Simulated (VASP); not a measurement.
# DyN (Fm-3m) in VASP: a series of runs

DyN is run at these levels: PBEsol; tasks: single point.

All numbers are computed with VASP 6.6.1; they aren't measurements. Logs are shortened: lines on timing, memory, paths and dates and some standing lists are left out, and cuts for length are marked.

## Step 1: The cell of the first run

The structure is cubic, space group Fm-3m (No. 225). The conventional cell has a = 4.905 Å, b = 4.905 Å, c = 4.905 Å, α = 90.00°, β = 90.00°, γ = 90.00°. Within 3.2 Å of Dy (site symmetry m-3m) lie 6 N at 2.45 Å. N (site symmetry m-3m) has 6 Dy at 2.45 Å within 3.2 Å.

## Step 2: Single point, PBEsol, collinear spin, ferromagnetic start

Contents of INCAR:

```
SYSTEM = DyN
ALGO = Normal
EDIFF = 1E-6
ENCUT = 520
GGA = PS
ISIF = 2
ISMEAR = 0
ISPIN = 2
LASPH = .TRUE.
LCHARG = .FALSE.
LMAXMIX = 6
LORBIT = 11
LREAL = .FALSE.
LWAVE = .FALSE.
MAGMOM = 5.38 0
NBANDS = 24
NELM = 150
PREC = Accurate
SIGMA = 0.1
```

Contents of KPOINTS:

```
k-points
0
G
  14 14 14
  0 0 0
```

Contents of POSCAR:

```
DyN
1.0
    0.0000000000      2.4525000000      2.4525000000
    2.4525000000      0.0000000000      2.4525000000
    2.4525000000      2.4525000000      0.0000000000
Dy N
1 1
Direct
    0.0000000000      0.0000000000      0.0000000000
    0.5000000000      0.5000000000      0.5000000000
```

Potentials or basis: VASP PAW PBE potentials, release 64 (Dy, N).

The run is started by

```console
cat potpaw_PBE.64/Dy/POTCAR potpaw_PBE.64/N/POTCAR > POTCAR
mpirun -np 1 vasp_std > vasp.out
```

OUTCAR:

```text
SYSTEM = DyN
   EDIFF = 1E-6
   ENCUT = 520
   GGA = PS
   ISIF = 2
   ISMEAR = 0
   ISPIN = 2
   LASPH = .TRUE.
   LORBIT = 11
   LREAL = .FALSE.
   NELM = 150
   PREC = Accurate

 ion  position               nearest neighbor table
   1  0.000  0.000  0.000-   2 2.45   2 2.45   2 2.45   2 2.45   2 2.45   2 2.45
   2  0.500  0.500  0.500-   1 2.45   1 2.45   1 2.45   1 2.45   1 2.45   1 2.45

  LATTYP: Found a face centered cubic cell.
 ALAT       =     4.9050000000

  Lattice vectors:

 A1 = (   0.0000000000,   2.4525000000,   2.4525000000)
 A2 = (   2.4525000000,   0.0000000000,   2.4525000000)
 A3 = (   2.4525000000,   2.4525000000,   0.0000000000)

Analysis of symmetry for initial positions (statically):
=====================================================================
 Subroutine PRICEL returns:
 Original cell was already a primitive cell.

 Routine SETGRP: Setting up the symmetry group for a
 face centered cubic supercell.

 Subroutine GETGRP returns: Found 48 space group operations
 (whereof 48 operations were pure point group operations)
 out of a pool of 48 trial point group operations.

The static configuration has the point symmetry O_h .

Analysis of symmetry for dynamics (positions and initial velocities):
=====================================================================
 Subroutine PRICEL returns:
 Original cell was already a primitive cell.

 Routine SETGRP: Setting up the symmetry group for a
 face centered cubic supercell.

 Subroutine GETGRP returns: Found 48 space group operations
 (whereof 48 operations were pure point group operations)
 out of a pool of 48 trial point group operations.

The dynamic configuration has the point symmetry O_h .

Analysis of structural, dynamic, and magnetic symmetry:
=====================================================================
 Subroutine PRICEL returns:
 Original cell was already a primitive cell.

 Routine SETGRP: Setting up the symmetry group for a
 face centered cubic supercell.

 Subroutine GETGRP returns: Found 48 space group operations
 (whereof 48 operations were pure point group operations)
 out of a pool of 48 trial point group operations.

The overall configuration has the point symmetry O_h .

 Subroutine INISYM returns: Found 48 space group operations
 (whereof 48 operations are pure point group operations),
 and found     1 'primitive' translations

----------------------------------------------------------------------------------------

                                     Primitive cell

  volume of cell :      29.5024

  direct lattice vectors                    reciprocal lattice vectors
     0.000000000  2.452500000  2.452500000    -0.203873598  0.203873598  0.203873598
     2.452500000  0.000000000  2.452500000     0.203873598 -0.203873598  0.203873598
     2.452500000  2.452500000  0.000000000     0.203873598  0.203873598 -0.203873598

  length of vectors
     3.468358762  3.468358762  3.468358762     0.353119431  0.353119431  0.353119431

  position of ions in fractional coordinates (direct lattice)
     0.000000000  0.000000000  0.000000000
     0.500000000  0.500000000  0.500000000

  ion indices of the primitive-cell ions
   primitive index   ion index
                 1           1
                 2           2

----------------------------------------------------------------------------------------

 KPOINTS: k-points

Automatic generation of k-mesh.
 Grid dimensions read from file:
 generate k-points for:   14   14   14

 Generating k-lattice:

  Cartesian coordinates                     Fractional coordinates (reciprocal lattice)
    -0.014562400  0.014562400  0.014562400     0.071428571  0.000000000  0.000000000
     0.014562400 -0.014562400  0.014562400     0.000000000  0.071428571  0.000000000
     0.014562400  0.014562400 -0.014562400     0.000000000  0.000000000  0.071428571

  Length of vectors
     0.025222816  0.025222816  0.025222816

  Shift w.r.t. Gamma in fractional coordinates (k-lattice)
     0.000000000  0.000000000  0.000000000

 Subroutine IBZKPT returns following result:
 ===========================================

 Found    104 irreducible k-points:

 Following reciprocal coordinates:
            Coordinates               Weight
  0.000000  0.000000  0.000000      1.000000
  0.071429  0.000000  0.000000      8.000000
  0.142857  0.000000  0.000000      8.000000
  0.214286  0.000000  0.000000      8.000000
  0.285714  0.000000  0.000000      8.000000
  0.357143  0.000000  0.000000      8.000000
[... 16 lines left out ...]
  0.214286  0.142857  0.000000     24.000000
  0.285714  0.142857  0.000000     24.000000
 [... further k-points ...]
   k-points           NKPTS =    104   k-points in BZ     NKDIM =    104   number of bands    NBANDS=     24
   number of dos      NEDOS =    301   number of ions     NIONS =      2
   total plane-waves  NPLWV =  21952
   dimension x,y,z NGX =    28 NGY =   28 NGZ =   28
   dimension x,y,z NGXF=    56 NGYF=   56 NGZF=   56
   ions per type =               1   1
   NGX,Y,Z   is equivalent  to a cutoff of  13.42, 13.42, 13.42 a.u.
   NGXF,Y,Z  is equivalent  to a cutoff of  26.84, 26.84, 26.84 a.u.
 SYSTEM =  DyN
   PREC   = accura    normal or accurate (medium, high low for compatibility)
   ISTART =      0    job   : 0-new  1-cont  2-samecut
   ICHARG =      2    charge: 1-file 2-atom 10-const
   ISPIN  =      2    spin polarized calculation?
   LNONCOLLINEAR =      F non collinear calculations
   LSORBIT =      F    spin-orbit coupling
   LASPH  =      T    aspherical Exc in radial PAW
   ENCUT  =  520.0 eV  38.22 Ry    6.18 a.u.   6.45  6.45  6.45*2*pi/ulx,y,z
   NELM   =    150;   NELMIN=  2; NELMDL= -5     # of ELM steps
   EDIFF  = 0.1E-05   stopping-criterion for ELM
   LREAL  =      F    real-space projection
   EDIFFG = 0.1E-04   stopping-criterion for IOM
   NSW    =      0    number of steps for IOM
   IBRION =     -1    ionic relax: 0-MD 1-quasi-New 2-CG
   NFREE  =      0    steps in history (QN), initial steepest desc. (CG)
   ISIF   =      2    stress and relaxation
   ISYM   =      2    0-nonsym 1-usesym 2-fastsym
   POTIM  = 0.5000    time-step for ionic-motion
   TEBEG  =    0.0;   TEEND  =   0.0 temperature during run
   PSTRESS=    0.0 pullay stress
   NELECT =      25.0000    total number of electrons
   NUPDOWN=      -1.0000    fix difference up-down
   EMIN   =  10.00;   EMAX   =-10.00  energy-range for DOS
   EFERMI =   0.00;   METHOD = LEGACY
   ISMEAR =     0;   SIGMA  =   0.10  broadening in eV -4-tet -1-fermi 0-gaus
   EFERMI_NEDOS =   21; number of points for ismear=-14 and -15
   IALGO  =     38    algorithm
   IMIX   =      4    mixing-type and parameters
     AMIX     =   0.40;   BMIX     =  1.00
     AMIX_MAG =   1.60;   BMIX_MAG =  1.00
  volume/ion in A,a.u.               =      14.75        99.55
  Fermi-wavevector in a.u.,A,eV,Ry     =   1.549182  2.927530 32.653511  2.399965
  Thomas-Fermi vector in A             =   2.654026
   LORBIT       =     11    0 simple, 1 ext, 2 COOP (PROOUT), +10 PAW based schemes
   GGA     = PS    functional components
   LHFCALC =     F    Hartree Fock is set to
   AEXX    =    0.0000 exact exchange contribution
   IVDW    =     0    specifies the selected vdW correction
   LEPSILON=     F    determine dielectric tensor
   LRPA    =     F    only Hartree local field effects (RPA)
 spin polarized calculation
 Gauss-broadening in eV      SIGMA  =   0.10
  energy-cutoff  :      520.00
  volume of cell :       29.50
 maximum number of plane-waves:       821
 NGX is ok and might be reduce to    28
   NGX = 13   NGY = 13   NGZ = 13

 number of electron      25.0000004 magnetization       5.0096837

 Free energy of the ion-electron system (eV)
  ---------------------------------------------------
  ext. energy  EPLUGINS =         0.00000000
  ---------------------------------------------------
  free energy    TOTEN  =       -20.07961572 eV

  energy without entropy =      -20.04477953  energy(sigma->0) =      -20.06219762

 E-fermi :   3.8109     XC(G=0): -12.0932

 val. band max:        3.8094104820   @ k =   0.3571   0.2857   0.0000
 cond. band min:       3.8139783309   @ k =  -0.0714   0.0714   0.0000
 fundamental gap:      0.0045678489
 Fermi energy:         3.8109133797

 spin component 1

 k-point     1 :       0.0000    0.0000    0.0000
  band No.  band energies     occupation
      1     -42.7561      1.00000
      2     -18.0429      1.00000
      3     -18.0429      1.00000
      4     -18.0429      1.00000
      5      -9.7234      1.00000
      6      -0.2679      1.00000
[... 16 lines left out ...]
     23      28.1586      0.00000
     24      28.1816      0.00000

 k-point     2 :       0.0714    0.0000    0.0000
  band No.  band energies     occupation
      1     -42.7522      1.00000
      2     -18.1063      1.00000
      3     -18.0474      1.00000
      4     -18.0474      1.00000
      5      -9.6287      1.00000
      6      -0.2808      1.00000
[... 16 lines left out ...]
     23      26.3299      0.00000
     24      27.1746      0.00000

 k-point     3 :       0.1429    0.0000    0.0000
  band No.  band energies     occupation
      1     -42.7412      1.00000
      2     -18.2781      1.00000
      3     -18.0598      1.00000
      4     -18.0598      1.00000
      5      -9.3679      1.00000
      6      -0.3194      1.00000
[... 16 lines left out ...]
     23      24.1803      0.00000
     24      25.5187      0.00000
[... 514 lines left out ...]
 k-point    23 :       0.2143    0.1429    0.0000
  band No.  band energies     occupation
      1     -42.7243      1.00000
      2     -18.4118      1.00000
      3     -18.1360      1.00000
      4     -18.1253      1.00000
      5      -9.0958      1.00000
      6      -0.3496      1.00000
[... 16 lines left out ...]
     23      22.4067      0.00000
     24      23.0565      0.00000

 k-point    24 :       0.2857    0.1429    0.0000
  band No.  band energies     occupation
      1     -42.7087      1.00000
      2     -18.6095      1.00000
      3     -18.1622      1.00000
      4     -18.1454      1.00000
      5      -8.8223      1.00000
      6      -0.3780      1.00000
[... 16 lines left out ...]
     23      20.6097      0.00000
     24      21.5185      0.00000

 [... further k-points ...]

 spin component 2

 k-point     1 :       0.0000    0.0000    0.0000
  band No.  band energies     occupation
      1     -40.6222      1.00000
      2     -16.4880      1.00000
      3     -16.4880      1.00000
      4     -16.4880      1.00000
      5      -9.5756      1.00000
      6       2.5267      1.00000
[... 16 lines left out ...]
     23      28.8059      0.00000
     24      28.8059      0.00000

 k-point     2 :       0.0714    0.0000    0.0000
  band No.  band energies     occupation
      1     -40.6175      1.00000
      2     -16.5683      1.00000
      3     -16.4929      1.00000
      4     -16.4929      1.00000
      5      -9.4678      1.00000
      6       2.3299      1.00000
[... 16 lines left out ...]
     23      26.9050      0.00000
     24      27.7478      0.00000

 k-point     3 :       0.1429    0.0000    0.0000
  band No.  band energies     occupation
      1     -40.6042      1.00000
      2     -16.7827      1.00000
      3     -16.5068      1.00000
      4     -16.5068      1.00000
      5      -9.1751      1.00000
      6       1.7983      1.00000
[... 16 lines left out ...]
     23      24.7903      0.00000
     24      26.0963      0.00000
[... 514 lines left out ...]
 k-point    23 :       0.2143    0.1429    0.0000
  band No.  band energies     occupation
      1     -40.5839      1.00000
      2     -16.9467      1.00000
      3     -16.5967      1.00000
      4     -16.5842      1.00000
      5      -8.8804      1.00000
      6       0.9624      1.00000
[... 16 lines left out ...]
     23      23.0444      0.00000
     24      23.5989      0.00000

 k-point    24 :       0.2857    0.1429    0.0000
  band No.  band energies     occupation
      1     -40.5653      1.00000
      2     -17.1836      1.00000
      3     -16.6268      1.00000
      4     -16.6069      1.00000
      5      -8.5892      1.00000
      6       0.6006      1.00000
[... 16 lines left out ...]
     23      21.2372      0.00000
     24      22.0222      0.00000

 [... further k-points ...]
[... 5 lines left out ...]
  --------------------------------------------------------------------------------------
  -------------------------------------------------------------------------------------
  Total       -1.3372796     -1.3372796     -1.3372796     -0.0000000     -0.0000000      0.0000000
  in kB      -72.6232623    -72.6232623    -72.6232623     -0.0000000     -0.0000000      0.0000000
  external PRESSURE =     -72.6232623 kB  Pullay stress =       0.0000000 kB

 VOLUME and BASIS-vectors are now :
 -----------------------------------------------------------------------------
  energy-cutoff  :      520.00
  volume of cell :       29.50
      direct lattice vectors                 reciprocal lattice vectors
     0.000000000  2.452500000  2.452500000    -0.203873598  0.203873598  0.203873598
     2.452500000  0.000000000  2.452500000     0.203873598 -0.203873598  0.203873598
     2.452500000  2.452500000  0.000000000     0.203873598  0.203873598 -0.203873598

 POSITION                                       TOTAL-FORCE (eV/Angst)
 -----------------------------------------------------------------------------------
      0.00000      0.00000      0.00000        -0.000000      0.000000     -0.000000
      2.45250      2.45250      2.45250         0.000000     -0.000000      0.000000
 -----------------------------------------------------------------------------------
    total drift:                               -0.000000      0.000000      0.000000

  FREE ENERGIE OF THE ION-ELECTRON SYSTEM (eV)
  ---------------------------------------------------
  free  energy   TOTEN  =       -20.0796157188 eV

  energy  without entropy=      -20.0447795258  energy(sigma->0) =      -20.06219762

 total charge

# of ion       s       p       d       f       tot
--------------------------------------------------
    1        2.101   5.900   0.644   9.084  17.731
    2        1.243   2.373   0.000   0.000   3.616
--------------------------------------------------
tot          3.344   8.274   0.644   9.084  21.347

 magnetization (x)

# of ion       s       p       d       f       tot
--------------------------------------------------
    1        0.004  -0.044   0.039   4.851   4.851
    2       -0.000   0.040   0.000   0.000   0.040
--------------------------------------------------
tot          0.004  -0.004   0.039   4.851   4.890
```

It took 7.4 min on 1 thread of Intel Xeon Platinum 8488C (Sapphire Rapids), shared host; peak memory 0.29 GiB.

What came out:

```
Free energy                                           : -20.0796 eV
Pressure                                              : -7.3 GPa
Band gap on the k mesh                                : zero (filled and empty bands overlap)
Net moment                                            : 5.01 μB per cell
Site moments                                          : Dy +4.85; N +0.04 μB
Valence electrons inside the program's atomic spheres : Dy 17.73; N 3.62
```

Levels at points of the mesh, in eV from the Fermi level:
Spin up:
```csv
k point,band 12,band 13,band 14,band 15,band 16,band 17,band 18,band 19
"(0.00, 0.00, 0.00)",-3.11,-0.12,-0.12,-0.12,2.68,2.68,2.68,3.19
"(0.50, 0.00, 0.00)",-3.23,-3.10,-2.87,-2.87,5.26,6.19,6.19,6.56
"(0.50, 0.50, 0.00)",-3.23,-1.93,-0.57,-0.57,-0.42,6.74,6.85,8.03
```
Spin down:
```
           k point  band 6  band 7  band 8  band 9  band 10  band 11  band 12  band 13  band 14  band 15
(0.00, 0.00, 0.00)   -1.28   -1.28   -1.28    0.04     0.04     0.04     0.47     1.53     1.53     1.53
(0.50, 0.00, 0.00)   -4.60   -2.68   -2.68   -0.16    -0.16     0.05     0.41     0.54     0.54     0.76
(0.50, 0.50, 0.00)   -1.59   -1.32   -1.32   -0.14    -0.08     0.14     0.14     0.46     0.79     1.06
```

Caveat: the magnetic or orbital state may not be the lowest; the cell stands under tension; the PAW data sets were made with another functional, which shifts forces and pressure a little; spin-orbit coupling is left out, which moves the levels of the heavy elements; semilocal functionals describe open f shells poorly, which spoils levels, moments and volumes. The state reached can hang on the start; a lower one may exist.

## Step 3: Single point, PBEsol, collinear spin, ferromagnetic start

Contents of INCAR:

```
PREC = Accurate ; ENCUT = 520
EDIFF = 1E-6 ; ISMEAR = 0
SIGMA = 0.1 ; LREAL = False
LASPH = True ; NELM = 150
ALGO = Normal ; ISIF = 2
LWAVE = False ; LCHARG = True
ISPIN = 2 ; MAGMOM = 5.37 0
LORBIT = 11 ; LMAXMIX = 6
GGA = PS ; LELF = True
LVHAR = True ; NBANDS = 24
```

Contents of KPOINTS:

```
Automatic mesh
0
Gamma
  14 14 14
```

POSCAR is that of step 2.

Potentials or basis: VASP PAW PBE potentials, release 64 (Dy, N).

The run is started by

```console
cat potpaw_PBE.64/Dy/POTCAR potpaw_PBE.64/N/POTCAR > POTCAR
mpirun -np 1 vasp_std > vasp.out
```

Run time: 6.6 min. Hardware: 1 thread of Intel Xeon Platinum 8488C (Sapphire Rapids), shared host; peak memory 0.28 GiB.

Results (log left out):

```
Free energy                                           : -20.0796 eV
Pressure                                              : -7.3 GPa
Band gap on the k mesh                                : zero (filled and empty bands overlap)
Net moment                                            : 5.01 μB per cell
Site moments                                          : Dy +4.85; N +0.04 μB
Valence electrons inside the program's atomic spheres : Dy 17.73; N 3.62
```

Levels at points of the mesh, in eV from the Fermi level:
Spin up:
| k point | band 12 | band 13 | band 14 | band 15 | band 16 | band 17 | band 18 | band 19 |
| --- | --- | --- | --- | --- | --- | --- | --- | --- |
| (0.00, 0.00, 0.00) | -3.11 | -0.12 | -0.12 | -0.12 | 2.68 | 2.68 | 2.68 | 3.19 |
| (0.50, 0.00, 0.00) | -3.23 | -3.10 | -2.87 | -2.87 | 5.26 | 6.19 | 6.19 | 6.56 |
| (0.50, 0.50, 0.00) | -3.23 | -1.93 | -0.57 | -0.57 | -0.43 | 6.74 | 6.84 | 8.02 |
Spin down:
```csv
k point,band 7,band 8,band 9,band 10,band 11,band 12,band 13,band 14
"(0.00, 0.00, 0.00)",-1.29,-1.29,0.04,0.04,0.04,0.47,1.53,1.53
"(0.50, 0.00, 0.00)",-2.68,-2.68,-0.16,-0.16,0.05,0.41,0.54,0.54
"(0.50, 0.50, 0.00)",-1.32,-1.32,-0.14,-0.09,0.14,0.14,0.46,0.79
```

Caveat: the magnetic or orbital state may not be the lowest; the cell stands under tension; the PAW data sets were made with another functional, which shifts forces and pressure a little; spin-orbit coupling is left out, which moves the levels of the heavy elements; semilocal functionals describe open f shells poorly, which spoils levels, moments and volumes.
